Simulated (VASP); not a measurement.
# LaSb (Fm-3m) in VASP: single point with PBEsol

Aim: the single point of LaSb with PBEsol.

Everything below comes from runs of VASP 6.6.1. Logs are shortened: lines on timing, memory, paths and dates and some standing lists are left out, and cuts for length are marked.

## Step 1: The cell of the first run

It takes space group Fm-3m (No. 225, cubic). The conventional cell has a = 6.454 Å, b = 6.454 Å, c = 6.454 Å, α = 90.00°, β = 90.00°, γ = 90.00°. La (site symmetry m-3m) has 6 Sb at 3.23 Å within 4.2 Å. Sb (site symmetry m-3m) has 6 La at 3.23 Å within 4.2 Å.

## Step 2: Single point, PBEsol

File INCAR:

```
SYSTEM = LaSb
PREC = Accurate
ENCUT = 500
EDIFF = 1E-6
ISMEAR = -1
SIGMA = 0.05
LREAL = .FALSE.
LASPH = .TRUE.
NELM = 200
ALGO = Normal
ISIF = 2
LWAVE = .FALSE.
LCHARG = .TRUE.
GGA = PS
LELF = .TRUE.
LVHAR = .TRUE.
NBANDS = 15
GGA_COMPAT = .FALSE.
LMAXMIX = 6
```

File KPOINTS:

```
regular mesh
0
G
  9 9 9
  0 0 0
```

File POSCAR:

```
LaSb
1.0
    0.0000000000      3.2270674656      3.2270674656
    3.2270674656      0.0000000000      3.2270674656
    3.2270674656      3.2270674656      0.0000000000
La Sb
1 1
Direct
    0.0000000000      0.0000000000      0.0000000000
    0.5000000000      0.5000000000      0.5000000000
```

Potentials or basis: VASP PAW PBE potentials, release 64 (La, Sb).

Command:

```sh
$ cat potpaw_PBE.64/La/POTCAR potpaw_PBE.64/Sb/POTCAR > POTCAR
$ mpirun -np 1 vasp_std > vasp.out
```

OUTCAR:

```text
SYSTEM = LaSb
   PREC = Accurate
   ENCUT = 500
   EDIFF = 1E-6
   ISMEAR = -1
   LREAL = .FALSE.
   LASPH = .TRUE.
   NELM = 200
   ISIF = 2
   GGA = PS

 ion  position               nearest neighbor table
   1  0.000  0.000  0.000-   2 3.23   2 3.23   2 3.23   2 3.23   2 3.23   2 3.23
   2  0.500  0.500  0.500-   1 3.23   1 3.23   1 3.23   1 3.23   1 3.23   1 3.23

  LATTYP: Found a face centered cubic cell.
 ALAT       =     6.4541349312

  Lattice vectors:

 A1 = (   0.0000000000,   3.2270674656,   3.2270674656)
 A2 = (   3.2270674656,   0.0000000000,   3.2270674656)
 A3 = (   3.2270674656,   3.2270674656,   0.0000000000)

Analysis of symmetry for initial positions (statically):
=====================================================================
 Subroutine PRICEL returns:
 Original cell was already a primitive cell.

 Routine SETGRP: Setting up the symmetry group for a
 face centered cubic supercell.

 Subroutine GETGRP returns: Found 48 space group operations
 (whereof 48 operations were pure point group operations)
 out of a pool of 48 trial point group operations.

The static configuration has the point symmetry O_h .

Analysis of symmetry for dynamics (positions and initial velocities):
=====================================================================
 Subroutine PRICEL returns:
 Original cell was already a primitive cell.

 Routine SETGRP: Setting up the symmetry group for a
 face centered cubic supercell.

 Subroutine GETGRP returns: Found 48 space group operations
 (whereof 48 operations were pure point group operations)
 out of a pool of 48 trial point group operations.

The dynamic configuration has the point symmetry O_h .

 Subroutine INISYM returns: Found 48 space group operations
 (whereof 48 operations are pure point group operations),
 and found     1 'primitive' translations

----------------------------------------------------------------------------------------

                                     Primitive cell

  volume of cell :      67.2131

  direct lattice vectors                    reciprocal lattice vectors
     0.000000000  3.227067466  3.227067466    -0.154939432  0.154939432  0.154939432
     3.227067466  0.000000000  3.227067466     0.154939432 -0.154939432  0.154939432
     3.227067466  3.227067466  0.000000000     0.154939432  0.154939432 -0.154939432

  length of vectors
[... 91 lines left out ...]
   TEBEG  =    0.0;   TEEND  =   0.0 temperature during run
   PSTRESS=    0.0 pullay stress
   NELECT =      16.0000    total number of electrons
   NUPDOWN=      -1.0000    fix difference up-down
   EMIN   =  10.00;   EMAX   =-10.00  energy-range for DOS
   EFERMI =   0.00;   METHOD = LEGACY
   ISMEAR =    -1;   SIGMA  =   0.05  broadening in eV -4-tet -1-fermi 0-gaus
   EFERMI_NEDOS =   21; number of points for ismear=-14 and -15
   IALGO  =     38    algorithm
   IMIX   =      4    mixing-type and parameters
     AMIX     =   0.40;   BMIX     =  1.00
     AMIX_MAG =   1.60;   BMIX_MAG =  1.00
  volume/ion in A,a.u.               =      33.61       226.79
  Fermi-wavevector in a.u.,A,eV,Ry     =   1.014604  1.917324 14.006140  1.029422
  Thomas-Fermi vector in A             =   2.147842
   LORBIT       =      0    0 simple, 1 ext, 2 COOP (PROOUT), +10 PAW based schemes
   GGA     = PS    functional components
   LHFCALC =     F    Hartree Fock is set to
   AEXX    =    0.0000 exact exchange contribution
   IVDW    =     0    specifies the selected vdW correction
   LEPSILON=     F    determine dielectric tensor
   LRPA    =     F    only Hartree local field effects (RPA)
 non-spin polarized calculation
  energy-cutoff  :      500.00
  volume of cell :       67.21
 maximum number of plane-waves:      1729
 NGX is ok and might be reduce to    36
   NGX = 17   NGY = 17   NGZ = 17

 number of electron      15.9999999 magnetization

 Free energy of the ion-electron system (eV)
  ---------------------------------------------------
  ext. energy  EPLUGINS =         0.00000000
  ---------------------------------------------------
  free energy    TOTEN  =       -12.41253307 eV

  energy without entropy =      -12.41017629  energy(sigma->0) =      -12.41135468

 E-fermi :   6.6966     XC(G=0):  -9.6028

 val. band max:        6.6648155114   @ k =   0.3333   0.3333   0.0000
 cond. band min:       6.6978723682   @ k =   0.1111   0.1111   0.0000
 fundamental gap:      0.0330568567
 Fermi energy:         6.6966286855

 k-point     1 :       0.0000    0.0000    0.0000
  band No.  band energies     occupation
      1     -25.7095      2.00000
      2      -9.3318      2.00000
      3      -9.3318      2.00000
      4      -9.3318      2.00000
      5      -2.2669      2.00000
      6       6.9681      0.00873
      7       6.9681      0.00873
      8       6.9681      0.00873
      9       7.9695      0.00000
     10       7.9695      0.00000
     11       7.9695      0.00000
     12       8.7161      0.00000
     13       8.7161      0.00000
     14       8.7951      0.00000
[... 401 lines left out ...]
      2      -9.5936      2.00000
      3      -9.4353      2.00000
      4      -9.4353      2.00000
      5      -1.6654      2.00000
      6       5.1002      2.00000
      7       6.4227      1.99169
      8       6.4597      1.98265
      9       6.4597      1.98265
     10       8.9881      0.00000
     11       9.0234      0.00000
     12       9.0695      0.00000
     13       9.0695      0.00000
     14       9.1727      0.00000
     15       9.5640      0.00000

 [... further k-points ...]

------------------------ aborting loop because EDIFF is reached ----------------------------------------

  FORCE on cell =-STRESS in cart. coord.  units (eV):
  Direction    XX          YY          ZZ          XY          YZ          ZX
  --------------------------------------------------------------------------------------
  -------------------------------------------------------------------------------------
  Total       -0.0282876     -0.0282876     -0.0282876      0.0000000     -0.0000000      0.0000000
  in kB       -0.6742994     -0.6742994     -0.6742994      0.0000000     -0.0000000      0.0000000
  external PRESSURE =      -0.6742994 kB  Pullay stress =       0.0000000 kB

 VOLUME and BASIS-vectors are now :
 -----------------------------------------------------------------------------
  energy-cutoff  :      500.00
  volume of cell :       67.21
      direct lattice vectors                 reciprocal lattice vectors
     0.000000000  3.227067466  3.227067466    -0.154939432  0.154939432  0.154939432
     3.227067466  0.000000000  3.227067466     0.154939432 -0.154939432  0.154939432
     3.227067466  3.227067466  0.000000000     0.154939432  0.154939432 -0.154939432

 POSITION                                       TOTAL-FORCE (eV/Angst)
 -----------------------------------------------------------------------------------
      0.00000      0.00000      0.00000         0.000000      0.000000      0.000000
      3.22707      3.22707      3.22707        -0.000000     -0.000000     -0.000000
 -----------------------------------------------------------------------------------
    total drift:                                0.000000      0.000000      0.000000

  FREE ENERGIE OF THE ION-ELECTRON SYSTEM (eV)
  ---------------------------------------------------
  free  energy   TOTEN  =       -12.4125330670 eV

  energy  without entropy=      -12.4101762891  energy(sigma->0) =      -12.41135468
```

Wall time 1.7 min (1 thread of Intel Xeon 8481C, shared host); peak memory 0.23 GiB.

Results:

```yaml
Free_energy: -12.4125 eV
Pressure: -0.1 GPa
Band_gap_on_the_k_mesh: zero (bands 8 and 9 overlap by 0.51 eV)
```

Caveat: the PAW data sets were made with another functional, which shifts forces and pressure a little; spin-orbit coupling is left out, which moves the levels of the heavy elements.

The gap in the log of VASP goes by the Fermi energy; the results here count the filled bands.